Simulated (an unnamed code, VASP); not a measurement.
# Si (liquid Si at 1770 K) in two plane-wave programs

Aim: how closely do two programs agree when they are given the same cell, functional and k mesh? Of the first pair: The structure shown is the start of the unnamed-code relaxation below; VASP solves that cell, so the two are compared at the walk's first step.

Method: plane waves, with VASP 6.6.1 beside it; RPBE, in the unnamed code.

## (1) The starting structure

The cell holds 123 atoms: 123 Si. Cell: a = 13.069 Å, b = 13.069 Å, c = 13.069 Å, α = 90.0°, β = 90.0°, γ = 90.0°. As first built, before any earlier steps moved the atoms or strained the cell (in the runner's words): 123 atoms (123 Si) placed at random at 2.57 g/cm^3, melted at 2500 K for 20 ps at fixed volume with the modified Tersoff potential (Kumagai, Izumi, Hara and Sakai, Comput. Mater. Sci. 39, 457 (2007)). Snapshot at the end of a hold of 20 ps at 1770 K and fixed volume. The density is a measured one.

## (2) the unnamed code: relaxation, RPBE

The unnamed code runs on its default PAW (the set named soft_2) files.

The two programs are compared at the cell with which this relaxation starts, whose forces are those of its first step.

File input.yaml:

```yaml
crystal:
  lattice:
    - [13.0687, 0.0, 0.0]
    - [0.0, 13.0687, 0.0]
    - [0.0, 0.0, 13.0687]
  atoms:
    - { symbol: Si, position: [0.28806, 0.56894, 0.02595] }
    - { symbol: Si, position: [0.64717, 0.84409, 0.95929] }
    - { symbol: Si, position: [0.62282, 0.36613, 0.24373] }
    - { symbol: Si, position: [0.89499, 0.06725, 0.19354] }
    - { symbol: Si, position: [0.98643, 0.75678, 0.40946] }
    - { symbol: Si, position: [0.75059, 0.65096, 0.13804] }
    - { symbol: Si, position: [0.53231, 0.92438, 0.63123] }
    - { symbol: Si, position: [0.94141, 0.59207, 0.35965] }
    - { symbol: Si, position: [0.85965, 0.07027, 0.77842] }
    - { symbol: Si, position: [0.94526, 0.60698, 0.14447] }
    - { symbol: Si, position: [0.49132, 0.74154, 0.95167] }
    - { symbol: Si, position: [0.765, 0.93246, 0.84581] }
    - { symbol: Si, position: [0.37685, 0.2687, 0.06693] }
    - { symbol: Si, position: [0.71065, 0.9343, 0.53683] }
    - { symbol: Si, position: [0.47159, 0.21326, 0.56583] }
    - { symbol: Si, position: [0.99355, 0.94592, 0.47852] }
    - { symbol: Si, position: [0.38388, 0.4386, 0.10712] }
    - { symbol: Si, position: [0.26916, 0.13284, 0.85006] }
    - { symbol: Si, position: [0.85384, 0.67661, 0.60781] }
    - { symbol: Si, position: [0.60946, 0.3967, 0.69218] }
    - { symbol: Si, position: [0.27167, 0.03509, 0.15786] }
    - { symbol: Si, position: [0.33163, 0.90436, 0.28961] }
    - { symbol: Si, position: [0.08908, 0.75484, 0.25901] }
    - { symbol: Si, position: [0.28074, 0.94082, 0.63858] }
    - { symbol: Si, position: [0.17327, 0.24005, 0.02195] }
    - { symbol: Si, position: [0.78299, 0.1807, 0.29894] }
    - { symbol: Si, position: [0.23012, 0.44294, 0.54988] }
    - { symbol: Si, position: [0.15157, 0.88841, 0.35431] }
    - { symbol: Si, position: [0.60414, 0.20045, 0.28902] }
    - { symbol: Si, position: [0.9735, 0.01252, 0.02642] }
[... 87 atom lines left out ...]
    - { symbol: Si, position: [0.06657, 0.44853, 0.06223] }
    - { symbol: Si, position: [0.39982, 0.90227, 0.07714] }
    - { symbol: Si, position: [0.66026, 0.81524, 0.71156] }
    - { symbol: Si, position: [0.352, 0.7343, 0.26186] }
    - { symbol: Si, position: [0.43194, 0.38675, 0.72816] }
    - { symbol: Si, position: [0.94397, 0.46293, 0.66106] }
kpoints:
  mp_grid: { grid: [1, 1, 1] }
hamiltonian:
  xc: rpbe
scf:
  occupations: { method: gaussian, width: 0.025 }
output:
  forces: true
relax:
  f_tol: 0.05
  max_steps: 200
  cell: {}
```

On the command line:

```bash
$ dft run input.yaml --threads 4 --pin off --max-ram 8192MiB --backend cpu --events-out ev --progress --plain --runs-dir out
```

Numbers of over 12 decimals in the logs are rounded to 6 here.

Log:

```text
Engine: dft, x86_64-unknown-linux-gnu
Pseudopotentials: kind: paw
Pseudopotential: Si, paw, valence charge 4, recommended cutoff 420 eV (normal), Si.paw
Functional definition: RPBE
  parameter kappa = 0.804
  parameter beta = 0.066725
  exchange = rpbe_x(kappa = kappa, mu = beta*pi^2/3)
  correlation = pbe_c(beta = beta)
Crystal: 123 atoms, lattice volume = 2232.015 Å³
Basis set: ecut = 420 eV, 43507 PW (Γ), exchange–correlation on 180×180×180 points (8 copies of the dense FFT grid, shifted against one another)
Bands: 369, of which v1, the nominal top of the filled ones, is band 246 counted from 1 (245 counted from 0)
Symmetry: 1 space group operations
Space group: P1 (ITA 1), of the structure as read, at distance tolerance 1.3e-4 Å
k-points: 1
Non-local potential: Si, projectors of the file, l = 0: 2, l = 1: 2, l = 2: 2
PAW form: soft (Blöchl's): semilocal exchange-correlation on the pseudo side does not see the compensation charge
PAW frozen core: Si, regenerated for the run's functional, and the local potential with it (the file was generated under x = pbe(κ = 0.804, μ = 0.219515), c = pbe(β = 0.066725))
PAW one-centre angular grid: Si, 110 points (default); XC on 64 Gauss nodes
Initial density: superposition of atomic densities (neutral atoms: chi_scale 0, normalization atom), corrected by the library's trained network
Initial wavefunctions: pseudopotential atomic-orbital guess
Functional: x = rpbe, c = pbe(β = 0.066725)
SCF iter   1: F=—  HF=-78514.646465 eV  |F-HF|=—  |Δ(HF+E_count)|=         —  Δρ=5.09e-3  dr2=1.69e0  ethr=1.77e-3  ⟨swp⟩=6.0  Hψ=1728  notcnv=0  defer=44
preconditioner: auto → Resta (q_TF=auto, 2.120 Å⁻¹)  ε∞=6.5  [insulator: Δε(μ)=0.057 eV  Ē_g=7.442 eV  σ=0.025 eV  W_gap=0.89  n_scr=364 (ndim 8)  ℏωp=17.4 eV  f_vac=0.000  D(μ)=33.29/eV (n_scr^D=170)  ε∞_Penn≈6.5]
SCF iter   2: F=—  HF=-78514.444936 eV  |F-HF|=—  |Δ(HF+E_count)|=   2.02e-1  Δρ=2.79e-3  dr2=2.90e-1  ethr=3.43e-4  ⟨swp⟩=2.0  Hψ=426  notcnv=0  defer=83
SCF iter   3: F=—  HF=-78514.391371 eV  |F-HF|=—  |Δ(HF+E_count)|=   5.36e-2  Δρ=5.96e-4  dr2=2.98e-2  ethr=5.90e-5  ⟨swp⟩=3.0  Hψ=514  notcnv=0  defer=112
SCF iter   4: F=—  HF=-78514.389967 eV  |F-HF|=—  |Δ(HF+E_count)|=   1.40e-3  Δρ=1.78e-4  dr2=1.91e-3  ethr=6.06e-6  ⟨swp⟩=2.0  Hψ=296  notcnv=0  defer=112
SCF iter   5: F=—  HF=-78514.390124 eV  |F-HF|=—  |Δ(HF+E_count)|=   1.56e-4  Δρ=5.25e-5  dr2=2.86e-4  ethr=3.87e-7  ⟨swp⟩=2.0  Hψ=368  notcnv=0  defer=112
SCF iter   6: F=—  HF=-78514.390095 eV  |F-HF|=—  |Δ(HF+E_count)|=   2.90e-5  Δρ=1.81e-5  dr2=3.81e-5  ethr=5.82e-8  ⟨swp⟩=2.0  Hψ=441  notcnv=0  defer=112
SCF iter   7: F=—  HF=-78514.389998 eV  |F-HF|=—  |Δ(HF+E_count)|=   9.62e-5  Δρ=7.84e-6  dr2=6.31e-6  ethr=7.74e-9  ⟨swp⟩=2.0  Hψ=610  notcnv=0  defer=112
SCF iter   8: F=—  HF=-78514.390000 eV  |F-HF|=—  |Δ(HF+E_count)|=   1.86e-6  Δρ=2.48e-6  dr2=4.56e-7  ethr=1.28e-9  ⟨swp⟩=2.0  Hψ=381  notcnv=0  defer=112
SCF iter   9: F=-78514.390001 eV  HF=-78514.390001 eV  |F-HF|=8.12e-9  |Δ(HF+E_count)|=   3.33e-7  Δρ=8.25e-7  dr2=6.04e-8  ethr=2.03e-11  ⟨swp⟩=4.0  Hψ=1112  notcnv=0
SCF 1 converged in 9 iterations: F = -78514.390001 eV  dr2 = 6.04e-8
  greatest PAW one-centre occupation: 0.704 electrons in one spin orbital (limit 2), on the Si atom at site 9 (counted from 0), in its partial waves of l = 0
relax step   1: F+E_penalty+E_count = -78514.39000058 eV  Δ(F+E_penalty+E_count) = +0.000e0 eV  max|allowed force component| = 3.324e0 eV/Å  Δτ_max = 0.0000 Å  P = +1.362 GPa  Ω = 2232.015 Å³  (9 SCF iters, dr2 threshold 1.00e-7 eV, accepted)
Crystal: 123 atoms, lattice volume = 2190.829 Å³
Basis set: ecut = 420 eV, 42859 PW (Γ), exchange–correlation on 180×180×180 points (8 copies of the dense FFT grid, shifted against one another)
Initial density: handed on by an earlier stage of this run
Initial wavefunctions: those handed on with the density
iter 1 solved again at ethr=5.14e-4 eV; its pass at ethr=3.10e-3 eV (dr2=2.53e0 eV) is discarded
SCF iter   1: F=—  HF=-78524.001183 eV  |F-HF|=—  |Δ(HF+E_count)|=         —  Δρ=7.18e-3  dr2=2.57e0  ethr=5.14e-4  ⟨swp⟩=7.0  Hψ=1850  notcnv=0
preconditioner: auto → Resta (q_TF=auto, 2.127 Å⁻¹)  ε∞=6.5  [insulator: Δε(μ)=0.057 eV  Ē_g=7.513 eV  σ=0.025 eV  W_gap=0.90  n_scr=364 (ndim 8)  ℏωp=17.6 eV  f_vac=0.000  D(μ)=24.26/eV (n_scr^D=92)  ε∞_Penn≈6.5]
SCF iter   2: F=—  HF=-78523.620262 eV  |F-HF|=—  |Δ(HF+E_count)|=   3.81e-1  Δρ=3.75e-3  dr2=4.44e-1  ethr=5.14e-4  ⟨swp⟩=1.0  Hψ=369  notcnv=0
SCF iter   3: F=—  HF=-78523.550024 eV  |F-HF|=—  |Δ(HF+E_count)|=   7.02e-2  Δρ=7.04e-4  dr2=1.22e-2  ethr=9.02e-5  ⟨swp⟩=3.0  Hψ=609  notcnv=0  defer=108
SCF iter   4: F=—  HF=-78523.550165 eV  |F-HF|=—  |Δ(HF+E_count)|=   1.41e-4  Δρ=1.70e-4  dr2=1.46e-3  ethr=2.48e-6  ⟨swp⟩=2.0  Hψ=445  notcnv=0  defer=108
[...]
- { symbol: Si, position: [0.192845, 0.156434, 0.908403] }
    - { symbol: Si, position: [0.814735, 0.703204, 0.604924] }
    - { symbol: Si, position: [0.546763, 0.367857, 0.652783] }
    - { symbol: Si, position: [0.152867, 0.028140, 0.219228] }
    - { symbol: Si, position: [0.363526, 0.849593, 0.280657] }
    - { symbol: Si, position: [0.174533, 0.867158, 0.297243] }
    - { symbol: Si, position: [0.226032, 0.920747, 0.690223] }
    - { symbol: Si, position: [0.098903, 0.250191, 0.061811] }
    - { symbol: Si, position: [0.707040, 0.185884, 0.294002] }
    - { symbol: Si, position: [0.273552, 0.390195, 0.594763] }
    - { symbol: Si, position: [0.362526, 0.858850, 0.486300] }
    - { symbol: Si, position: [0.546798, 0.256583, 0.265726] }
    - { symbol: Si, position: [0.999760, -0.044112, -0.011496] }
    - { symbol: Si, position: [0.087186, 1.025558, 0.693800] }
    - { symbol: Si, position: [0.466306, 0.013788, 0.051018] }
    - { symbol: Si, position: [0.202782, 0.577196, 0.316005] }
    - { symbol: Si, position: [0.425377, 0.585253, 0.443859] }
    - { symbol: Si, position: [0.170436, 0.741571, 0.876458] }
    - { symbol: Si, position: [0.174385, 0.531388, 0.652050] }
    - { symbol: Si, position: [0.908557, 0.164478, 0.588407] }
    - { symbol: Si, position: [0.908928, 0.429229, 1.005424] }
    - { symbol: Si, position: [0.449769, 0.218828, 0.718547] }
    - { symbol: Si, position: [0.852634, 0.825676, 0.824524] }
    - { symbol: Si, position: [0.288234, 0.426981, 0.270529] }
[...]
- { symbol: Si, position: [0.041003, 0.643119, 0.953108] }
    - { symbol: Si, position: [0.932905, 0.378371, 0.418247] }
    - { symbol: Si, position: [0.055370, 0.506580, 0.072755] }
    - { symbol: Si, position: [0.393397, 0.852437, 0.088241] }
    - { symbol: Si, position: [0.629895, 0.903433, 0.656774] }
    - { symbol: Si, position: [0.322664, 0.673194, 0.223850] }
    - { symbol: Si, position: [0.345713, 0.364840, 0.765773] }
    - { symbol: Si, position: [0.999660, 0.508692, 0.657737] }
```

Run time: 12 min. Hardware: 4 threads of Intel Xeon Platinum 8375C at 2.90GHz (Ice Lake), shared host; peak memory 2.6 GiB.

## (3) VASP: single point, RPBE, start cell, pair 1

The same cell, functional, mesh and smearing now go to VASP, with its own data sets.

Lines of VASP's logs that name or quote its potential files are left out.

File INCAR:

```
SYSTEM = Si
PREC = Accurate
ENCUT = 400
EDIFF = 1E-06
NELM = 120
ISMEAR = 0
SIGMA = 0.025
LREAL = Auto
ALGO = Normal
GGA = RP
NBANDS = 336
LORBIT = 11
LWAVE = .FALSE.
LCHARG = .FALSE.
ISIF = 2
LASPH = .TRUE.
GGA_COMPAT = .FALSE.
EFERMI = MIDGAP
NCORE = 4
```

File POSCAR:

```
Si
1.0
   13.0687000000      0.0000000000      0.0000000000
    0.0000000000     13.0687000000      0.0000000000
    0.0000000000      0.0000000000     13.0687000000
Si
123
Direct
    0.2880623168      0.5689395273      0.0259474929
    0.6471722513      0.8440931386      0.9592920489
    0.6228163475      0.3661266997      0.2437273792
    0.8949933811      0.0672522898      0.1935387606
    0.9864332336      0.7567776443      0.4094592423
    0.7505872811      0.6509599272      0.1380397438
    0.5323100232      0.9243765639      0.6312334050
    0.9414096276      0.5920711318      0.3596532172
    0.8596493913      0.0702671268      0.7784171341
    0.9452585184      0.6069769755      0.1444673150
    0.4913189529      0.7415427701      0.9516707859
    0.7650034051      0.9324569391      0.8458071576
    0.3768469702      0.2687030845      0.0669309113
    0.7106521689      0.9343010399      0.5368322787
    0.4715924308      0.2132576308      0.5658328678
    0.9935494732      0.9459165793      0.4785173736
    0.3838790392      0.4385975652      0.1071185351
    0.2691621967      0.1328364719      0.8500615976
    0.8538416216      0.6766089971      0.6078110294
    0.6094561816      0.3967035742      0.6921805535
    0.2716720102      0.0350914781      0.1578580884
    0.3316320675      0.9043592706      0.2896079947
    0.0890830764      0.7548417211      0.2590081645
    0.2807394768      0.9408204336      0.6385792007
    0.1732689556      0.2400468294      0.0219532165
    0.7829929526      0.1806989219      0.2989432767
    0.2301223534      0.4429361757      0.5498787179
    0.1515682509      0.8884127725      0.3543122116
    0.6041381316      0.2004483996      0.2890188006
    0.9735015725      0.0125184601      0.0264219088
[... 87 atom lines left out ...]
    0.0665712733      0.4485296931      0.0622326628
    0.3998178855      0.9022703100      0.0771385065
    0.6602569498      0.8152379349      0.7115627415
    0.3520013467      0.7342964488      0.2618623122
    0.4319404378      0.3867484907      0.7281596486
    0.9439730042      0.4629305134      0.6610603962
```

File KPOINTS:

```
Automatic mesh
0
Gamma
1 1 1
0 0 0
```

PAW data sets: Si (PBE family, release 64).

On the command line:

```bash
$ mpirun -np 16 vasp_gam
```

Log:

```text
[banner, memory and clock lines left out]
running   16 mpi-ranks, on    1 nodes
[...]
|                                                                             |
|               ----> ADVICE to this user running VASP <----                  |
|                                                                             |
|     You enforced a specific xc type in the INCAR file but a different       |
|     [... a line on the potential file left out ...]
|     I HOPE YOU KNOW WHAT YOU ARE DOING!                                     |
|                                                                             |

 LDA part: xc-table for (Slater+PW92), standard interpolation
 POSCAR, INCAR and KPOINTS ok, starting setup
[...]
entering main loop
       N       E                     dE             d eps       ncg     rms          rms(c)
DAV:   1     0.211666959125E+04    0.21167E+04   -0.18511E+05   672   0.106E+03
DAV:   2    -0.299236171387E+03   -0.24159E+04   -0.22450E+04   872   0.199E+02
DAV:   3    -0.563410656387E+03   -0.26417E+03   -0.25260E+03   864   0.577E+01
DAV:   4    -0.571929941915E+03   -0.85193E+01   -0.83312E+01   832   0.116E+01
[...]
DAV:  17    -0.564354014358E+03   -0.57355E-05   -0.23832E-05   776   0.734E-03    0.110E-02
DAV:  18    -0.564354016916E+03   -0.25586E-05   -0.97592E-06   752   0.462E-03    0.415E-03
DAV:  19    -0.564354016907E+03    0.92405E-08   -0.22042E-06   528   0.219E-03
   1 F= -.56435402E+03 E0= -.56434672E+03  d E =-.145939E-01
```

OUTCAR, selected parts (step 3):

```text
  Total       -5.2357367     46.0736100      2.5421608     -0.1964608     -2.4652959      4.3149514
  in kB       -3.7582980     33.0723959      1.8248049     -0.1410228     -1.7696300      3.0973432
  external PRESSURE =      10.3796343 kB  Pullay stress =       0.0000000 kB

  FREE ENERGIE OF THE ION-ELECTRON SYSTEM (eV)
  ---------------------------------------------------
  free  energy   TOTEN  =      -564.3540169069 eV

  energy  without entropy=     -564.3394230097  energy(sigma->0) =     -564.34671996

[... 3 further parts left out ...]
[key lines of the parts left out:]
E-fermi :   7.2397
```

The gap is under twice the smearing width, so the edge states are partly filled and the run can't tell a small gap from a semimetal.

## (4) Differences

Known differences besides the potentials themselves: the cutoff is 420 eV in the unnamed code and 400 eV in VASP (PREC = Accurate, projectors in real space); the unnamed code makes its cores anew for this functional, VASP keeps those of its PBE data sets. Total energies have different zeros and are not compared.

Forces on 8 of the 123 atoms, those with the largest forces and the largest differences (eV/Å; atoms numbered as in POSCAR):

```
 atom         unnamed x, y, z            VASP x, y, z
  Si8   1.425, -2.079, -1.005   1.405, -2.061, -0.989
 Si13    1.369, 1.079, -3.324    1.358, 1.068, -3.308
 Si23   -2.239, 2.071, -0.362   -2.219, 2.051, -0.359
 Si33    2.322, -2.257, 1.312    2.318, -2.239, 1.311
 Si45     0.109, 2.201, 2.908     0.113, 2.181, 2.885
 Si65   -1.758, -0.800, 2.839   -1.747, -0.805, 2.810
Si105  -1.353, -2.104, -1.666  -1.343, -2.081, -1.656
Si122     0.241, 3.050, 0.085     0.242, 3.020, 0.086
```

The forces differ by 9.3 meV/Å r.m.s., which is 1.1 % of the r.m.s. force of 0.844 eV/Å (both taken over all components).

## (5) the unnamed code: relaxation, RPBE

This run makes the geometry at which the two programs are then compared. The cell compared in this pair holds 2287.33 Å³, against 2232.02 Å³ for the pair before.

The structure compared here is the end of the unnamed-code relaxation.

This is the run of step 2 again, met here at its other cell.

## (6) VASP: single point, RPBE, relaxed cell, pair 2

The same cell, functional, mesh and smearing now go to VASP, with its own data sets.

INCAR, as its differences from that of step 3:

```diff
@@ -2,3 +2,3 @@
 PREC = Accurate
-ENCUT = 400
+ENCUT = 500
 EDIFF = 1E-06
```

File POSCAR:

```
Si
1.0
   13.6318410000     -0.0418370000      0.1080840000
   -0.0418370000     13.1808240000     -0.1200890000
    0.1080840000     -0.1200890000     12.7321910000
Si
123
Direct
    0.2207500000      0.4825000000      0.0100800000
    0.6602900000      0.8196000000      0.9748100000
    0.5791800000      0.4321500000      0.2098200000
    0.8822700000      0.0302900000      0.1021500000
    0.0290300000      0.7952400000      0.4105200000
    0.7373800000      0.6425000000      0.1574300000
    0.5289100000      0.0597500000      0.6371100000
    0.9357500000      0.5524900000      0.3694900000
    0.8447800000      0.0520000000      0.7240000000
    0.0511100000      0.5950300000      0.2378000000
    0.5015100000      0.7374500000      0.9874800000
    0.6886000000      0.9383000000      0.8365100000
    0.4221700000      0.2947400000      0.0602000000
    0.7423100000      0.8755000000      0.5026700000
    0.4554600000      0.1104100000      0.4667400000
    0.0124100000      0.9371300000      0.5406700000
    0.3747100000      0.4638100000      0.1066800000
    0.1928400000      0.1564300000      0.9084000000
    0.8147400000      0.7032000000      0.6049200000
    0.5467600000      0.3678600000      0.6527800000
    0.1528700000      0.0281400000      0.2192300000
    0.3635300000      0.8495900000      0.2806600000
    0.1745300000      0.8671600000      0.2972400000
    0.2260300000      0.9207500000      0.6902200000
    0.0989000000      0.2501900000      0.0618100000
    0.7070400000      0.1858800000      0.2940000000
    0.2735500000      0.3902000000      0.5947600000
    0.3625300000      0.8588500000      0.4863000000
    0.5468000000      0.2565800000      0.2657300000
    0.9997600000      0.9558900000      0.9885000000
[... 87 atom lines left out ...]
    0.0553700000      0.5065800000      0.0727600000
    0.3934000000      0.8524400000      0.0882400000
    0.6299000000      0.9034300000      0.6567700000
    0.3226600000      0.6731900000      0.2238500000
    0.3457100000      0.3648400000      0.7657700000
    0.9996600000      0.5086900000      0.6577400000
```

KPOINTS is that of step 3.

On the command line:

```bash
$ mpirun -np 16 vasp_gam
```

Log:

```text
[banner, memory and clock lines left out]
running   16 mpi-ranks, on    1 nodes
[...]
[... a notice as in an earlier step ...]

 LDA part: xc-table for (Slater+PW92), standard interpolation
 POSCAR, INCAR and KPOINTS ok, starting setup
[...]
entering main loop
       N       E                     dE             d eps       ncg     rms          rms(c)
DAV:   1     0.232095530057E+04    0.23210E+04   -0.21098E+05   672   0.127E+03
DAV:   2    -0.290517962698E+03   -0.26115E+04   -0.24290E+04   848   0.212E+02
DAV:   3    -0.590953871651E+03   -0.30044E+03   -0.28863E+03   832   0.614E+01
DAV:   4    -0.601067100046E+03   -0.10113E+02   -0.99648E+01   832   0.127E+01
[...]
DAV:  17    -0.595105753411E+03   -0.27660E-05   -0.26371E-06   640   0.229E-03    0.239E-03
DAV:  18    -0.595105754884E+03   -0.14726E-05   -0.12568E-06   512   0.165E-03    0.961E-04
DAV:  19    -0.595105754994E+03   -0.11014E-06   -0.26331E-07   424   0.758E-04
   1 F= -.59510575E+03 E0= -.59510575E+03  d E =-.165555E-09
```

From OUTCAR (step 6):

```text
  FREE ENERGIE OF THE ION-ELECTRON SYSTEM (eV)
  ---------------------------------------------------
  free  energy   TOTEN  =      -595.1057549941 eV

  energy  without entropy=     -595.1057549939  energy(sigma->0) =     -595.10575499
```

The run ends at a pressure of -0.28 GPa, with forces up to 0.047 eV/Å.

## (7) Side by side

What differs besides the data sets and the points named for the pairs above, as far as they apply: the cutoff is 420 eV in the unnamed code and 500 eV in VASP (PREC = Accurate, projectors in real space). Total energies have different zeros and are not compared.

The two programs side by side:

```
              quantity  unnamed  VASP  difference
        pressure (GPa)    0.00  -0.28       +0.28
gap on the k mesh (eV)   0.218  0.218      +0.001
```

The largest component of a force difference here is 18 meV/Å. A gap on the mesh is an upper bound, since the band edges may lie between its points.

## (8) What came out

| Quantity | Value |
| --- | --- |
| r.m.s. force difference (single point, RPBE, start cell, pair 1) | 1.1 % of the r.m.s. force |
| difference in gap on the k mesh (single point, RPBE, relaxed cell, pair 2) | 6.5e-4 eV |

In words: The r.m.s. force difference is 1.1 % of the r.m.s. force (single point, RPBE, start cell, pair 1), within the 3 % picked in this series as the mark of a large difference. Such differences can come from data sets, numerical settings and the points named under the comparisons, not from the functional's error against experiment.

[Lines on the potential files, build, host, timing and source positions are cut from VASP's logs without a mark.]

[Logs are printed without paths, hosts, clocks, repeated set-up lines and the standing remarks that a program may print on its own settings, such as how far it seeks lower states.]

[Hosts, paths, dates, database ids (printed as entryN), source tags and the programs' standing remarks are cut or masked in the printed files.]

[VASP runs that did not converge can be left out without a line of their own.]
